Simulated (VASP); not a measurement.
# Ni: the relaxed cell at several levels, part 3 of 3

Aim: relax Ni at several levels and hold each cell against experiment. LASPH is on for some levels and off for others; the table marks which. The start is a cell from a database of measured crystal structures.

VASP 6.6.1, plane waves and PAW; the level of theory is named at each step.

Still holding for the runs below: The cell holds one magnetic atom, so no antiferromagnetic order fits into it. The k-mesh is coarse for a metal.

So far, final volume (Å³): step 2 (relaxation, level PBE) 10.9; step 3 (relaxation, level LDA) 10.0; step 4 (relaxation, level r2SCAN) 10.5.

**5. Relaxation with PBE + D3(BJ)**

This step: PBE with D3(BJ), spin-polarised from a ferromagnetic start (one magnetic atom a cell); plane waves and PAW (Ni) (VASP 6.6.1).

A dispersion term adds the long-range attraction that semilocal functionals lack. D3 with Becke-Johnson damping keeps a finite attraction at short range.

INCAR

```
SYSTEM = Ni
PREC = Accurate
ENCUT = 520
EDIFF = 1E-06
NELM = 100
ISMEAR = -1
SIGMA = 0.05
LREAL = .FALSE.
ALGO = Normal
GGA = PE
IVDW = 12
NBANDS = 11
ISPIN = 2
MAGMOM = 1
LMAXMIX = 4
LORBIT = 11
LWAVE = .FALSE.
LCHARG = .FALSE.
KPAR = 2
IBRION = 2
NSW = 60
ISIF = 3
EDIFFG = -0.01
```

POSCAR

```
Ni
1.0
    0.0000000000      1.7793500000      1.7793500000
    1.7793500000      0.0000000000      1.7793500000
    1.7793500000      1.7793500000      0.0000000000
Ni
1
Direct
    0.0000000000      0.0000000000      0.0000000000
```

KPOINTS

```
Automatic mesh
0
Gamma
11 11 11
0 0 0
```

The projector-augmented-wave data sets are Ni (PBE family, release 64).

Command:

```bash
> mpirun -np 2 vasp_std
```

Output:

```text
[... set-up lines as in an earlier step ...]
 entering main loop
       N       E                     dE             d eps       ncg     rms          rms(c)
[... 12 cycles as in an earlier step ...]
   1 F= -.59142105E+01 E0= -.59065446E+01  d E =-.591421E+01  mag=     0.5796
[...]
N       E                     dE             d eps       ncg     rms          rms(c)
DAV:   1    -0.845877974166E+01   -0.29914E+01   -0.42550E+01  2890   0.922E+01    0.152E+01
DAV:   2    -0.611088633687E+01    0.23479E+01   -0.33097E+01  2926   0.855E+01    0.635E+00
DAV:   3    -0.547930314712E+01    0.63158E+00   -0.45889E+00  2929   0.293E+01    0.252E+00
DAV:   4    -0.542366983785E+01    0.55633E-01   -0.48102E-02  3153   0.172E+00    0.129E+00
DAV:   5    -0.540656732944E+01    0.17103E-01   -0.21872E-02  3217   0.101E+00    0.694E-01
DAV:   6    -0.540661088027E+01   -0.43551E-04   -0.16661E-03  2808   0.454E-01    0.175E-01
DAV:   7    -0.540657952268E+01    0.31358E-04   -0.61011E-05  3233   0.919E-02    0.461E-02
[...]
2 F= -.59185066E+01 E0= -.59123879E+01  d E =-.429608E-02  mag=     0.5692
 trial-energy change:   -0.004296  1 .order    0.004851   -0.117262    0.126963
 step:   0.5360(harm=  0.4801)  dis= 0.00000  next Energy=    -5.947047 (dE=-0.328E-01)
[...]
N       E                     dE             d eps       ncg     rms          rms(c)
DAV:   1    -0.615996136517E+01   -0.75339E+00   -0.10012E+01  2944   0.497E+01    0.703E+00
DAV:   2    -0.569025651567E+01    0.46970E+00   -0.96384E+00  2983   0.387E+01    0.359E+00
DAV:   3    -0.548277054079E+01    0.20749E+00   -0.13642E+00  2914   0.167E+01    0.127E+00
DAV:   4    -0.546975955902E+01    0.13011E-01   -0.88416E-03  2777   0.807E-01    0.636E-01
DAV:   5    -0.546758425271E+01    0.21753E-02   -0.54591E-03  3276   0.505E-01    0.151E-01
DAV:   6    -0.546756572783E+01    0.18525E-04   -0.77375E-05  2939   0.977E-02    0.771E-02
DAV:   7    -0.546758659602E+01   -0.20868E-04   -0.10292E-05  2771   0.399E-02    0.254E-02
DAV:   8    -0.546758788001E+01   -0.12840E-05   -0.23341E-06  2053   0.178E-02    0.405E-03
DAV:   9    -0.546758799975E+01   -0.11974E-06   -0.10925E-07  1280   0.374E-03
   3 F= -.59476178E+01 E0= -.59408020E+01  d E =-.334073E-01  mag=     0.5726
[...]
reached required accuracy - stopping structural energy minimisation
```

Run time: 43 s. Hardware: 2 MPI ranks of AMD EPYC 7R43, shared host; peak memory 0.24 GiB; 84 s of CPU time.

OUTCAR, selected parts (step 5):

```text
 Edisp (eV)   -0.51193

 Edisp (eV)   -0.48003

  Total      -0.00514    -0.00514    -0.00514     0.00000     0.00000     0.00000
  in kB      -0.78461    -0.78461    -0.78461     0.00000     0.00000     0.00000
  external pressure =       -0.78 kB  Pullay stress =        0.00 kB

 POSITION                                       TOTAL-FORCE (eV/Angst)
 -----------------------------------------------------------------------------------
      0.00000      0.00000      0.00000        -0.000000      0.000000     -0.000000
 -----------------------------------------------------------------------------------
    total drift:                               -0.000000     -0.000000     -0.000000

  FREE ENERGIE OF THE ION-ELECTRON SYSTEM (eV)
  ---------------------------------------------------
  free  energy   TOTEN  =        -5.9476177991 eV

  energy  without entropy=       -5.9339862194  energy(sigma->0) =       -5.94080201

 magnetization (x)
# of ion       s       p       d       tot
------------------------------------------
    1       -0.007  -0.026   0.616   0.582

[... 2 parts as in an earlier step ...]

[... 2 further parts left out ...]
[key lines of the parts left out:]
E-fermi :   9.8785
```

Dispersion corrections of this kind ignore metallic screening and tend to overbind metals.

Relaxation path:

```tsv
step	energy less that of the first step (eV)	largest force (eV/Å)	pressure (GPa)	volume (Å³)
1	0.0000	0.0000	-12.80	11.27
2	-0.0043	0.0000	15.83	9.86
3	-0.0334	0.0000	-0.08	10.50
```

```tsv
conventional cell, symmetrised	before	after	change
a (Å)	3.559	3.476	-2.3 %
b (Å)	3.559	3.476	-2.3 %
c (Å)	3.559	3.476	-2.3 %
volume (Å³/atom)	11.27	10.50	-6.8 %
```

The relaxed structure:

```
Ni
1.0
     0.00000    1.73793    1.73793
     1.73793    0.00000    1.73793
     1.73793    1.73793    0.00000
Ni
1
Direct
  0.00000 0.00000 0.00000
```

It ends at 10.50 Å³/atom, -6.8 % from the start, with -0.08 GPa left. The conventional cell has a = 3.476 Å. Against plain PBE, the dispersion term moves a by -1.1 %.

**6. The cells as a table**

This step: relaxed cells at several levels; plane waves and PAW (VASP 6.6.1).

No new run; the numbers come from the runs before.

Lengths are those of the conventional cell; cost is the wall time of each run, as given at its step, times its ranks, without the set-up around it; LASPH differs between rows, which moves results and costs too. Results by level, by row:

```tsv
level	volume (Å³/atom)	change from the start (%)	a (Å)	largest site moment (μB)	cost (core minutes)	LASPH
PBE	10.87	-3.5	3.516	0.589	1.07	off
LDA	10.04	-10.9	3.425	0.568	1.5	off
r2SCAN	10.5	-6.8	3.476	0.659	7.3	on
PBE + D3(BJ)	10.5	-6.8	3.476	0.582	1.43	off
```

**7. Outcome**

```yaml
volume_pbe: 10.87 Å³/atom
volume_lda: 10.04 Å³/atom
volume_r2scan: 10.50 Å³/atom
volume_pbe_d3_bj: 10.50 Å³/atom
```

What this shows: For Ni the levels give volumes between 10.04 Å³/atom (LDA) and 10.87 Å³/atom (PBE), a spread of 8.2 %, while the cost of the finished runs spans a factor of 6.8. Within 1 % of experiment on every length: PBE. The nearest, PBE, is among the cheap ones. Thermal and zero-point expansion, often some tenths of a per cent in length, bear on this order: with the measured lengths lowered by an assumed 0.4 % the nearest is still PBE. The costs hold the number of ionic steps as well as the price of the functional. SCAN-type functionals tend to overstate the moments of itinerant magnets. Adding D3(BJ) to PBE changes the volume by -3.4 % (a by -1.1 %). Pairwise corrections of the D and TS kind ignore the screening in a metal, so they may overbind here. Within 0.02 Å all end in space group Fm-3m; the runs can't lower the symmetry of the start. The k-sampling is coarse for a metal, so the Fermi level, moments, pressures and the shape of the cell carry errors. Only the typed magnetic starts were tried, so the magnetic ground state may differ and with it the other results. LASPH is on for some levels and off for others, so differences between them are not the functional's alone. Each is a single relaxation on the plane waves of the start cell, so larger changes of volume carry a basis-set error that was not tested here.

Comparison with the measured values:

| quantity | measured | PBE | LDA | r2SCAN | PBE + D3(BJ) |
| --- | --- | --- | --- | --- | --- |
| lattice constant a (Å) | 3.5237 | 3.516 (-0.2 %) | 3.425 (-2.8 %) | 3.476 (-1.3 %) | 3.476 (-1.4 %) |

Measured values from arxiv:1211.7126 (2012).

How well it matches: For the lattice constant a, of the levels listed nearest comes PBE (-0.2 %, good agreement) and farthest LDA (-2.8 %, a clear miss). The grades are ours: good and fair within 0.7 and 1.5 % for the lattice constant a. For lattice constants the calculation has a static lattice, without zero-point motion or thermal expansion.

[Lines on the potential files, build, host, timing and source positions are cut from VASP's logs without a mark.]

[Logs are printed without paths, hosts, clocks, repeated set-up lines and the standing remarks that a program may print on its own settings, such as how far it seeks lower states.]

[Hosts, paths, dates, database ids (printed as entryN), source tags and the programs' standing remarks are cut or masked in the printed files.]

[A measured line is paired with the nearest computed mode of its activity, which favours agreement.]

[In band tables of VASP the shares of atoms and orbitals are scaled to a sum of 1 inside the atoms' spheres.]
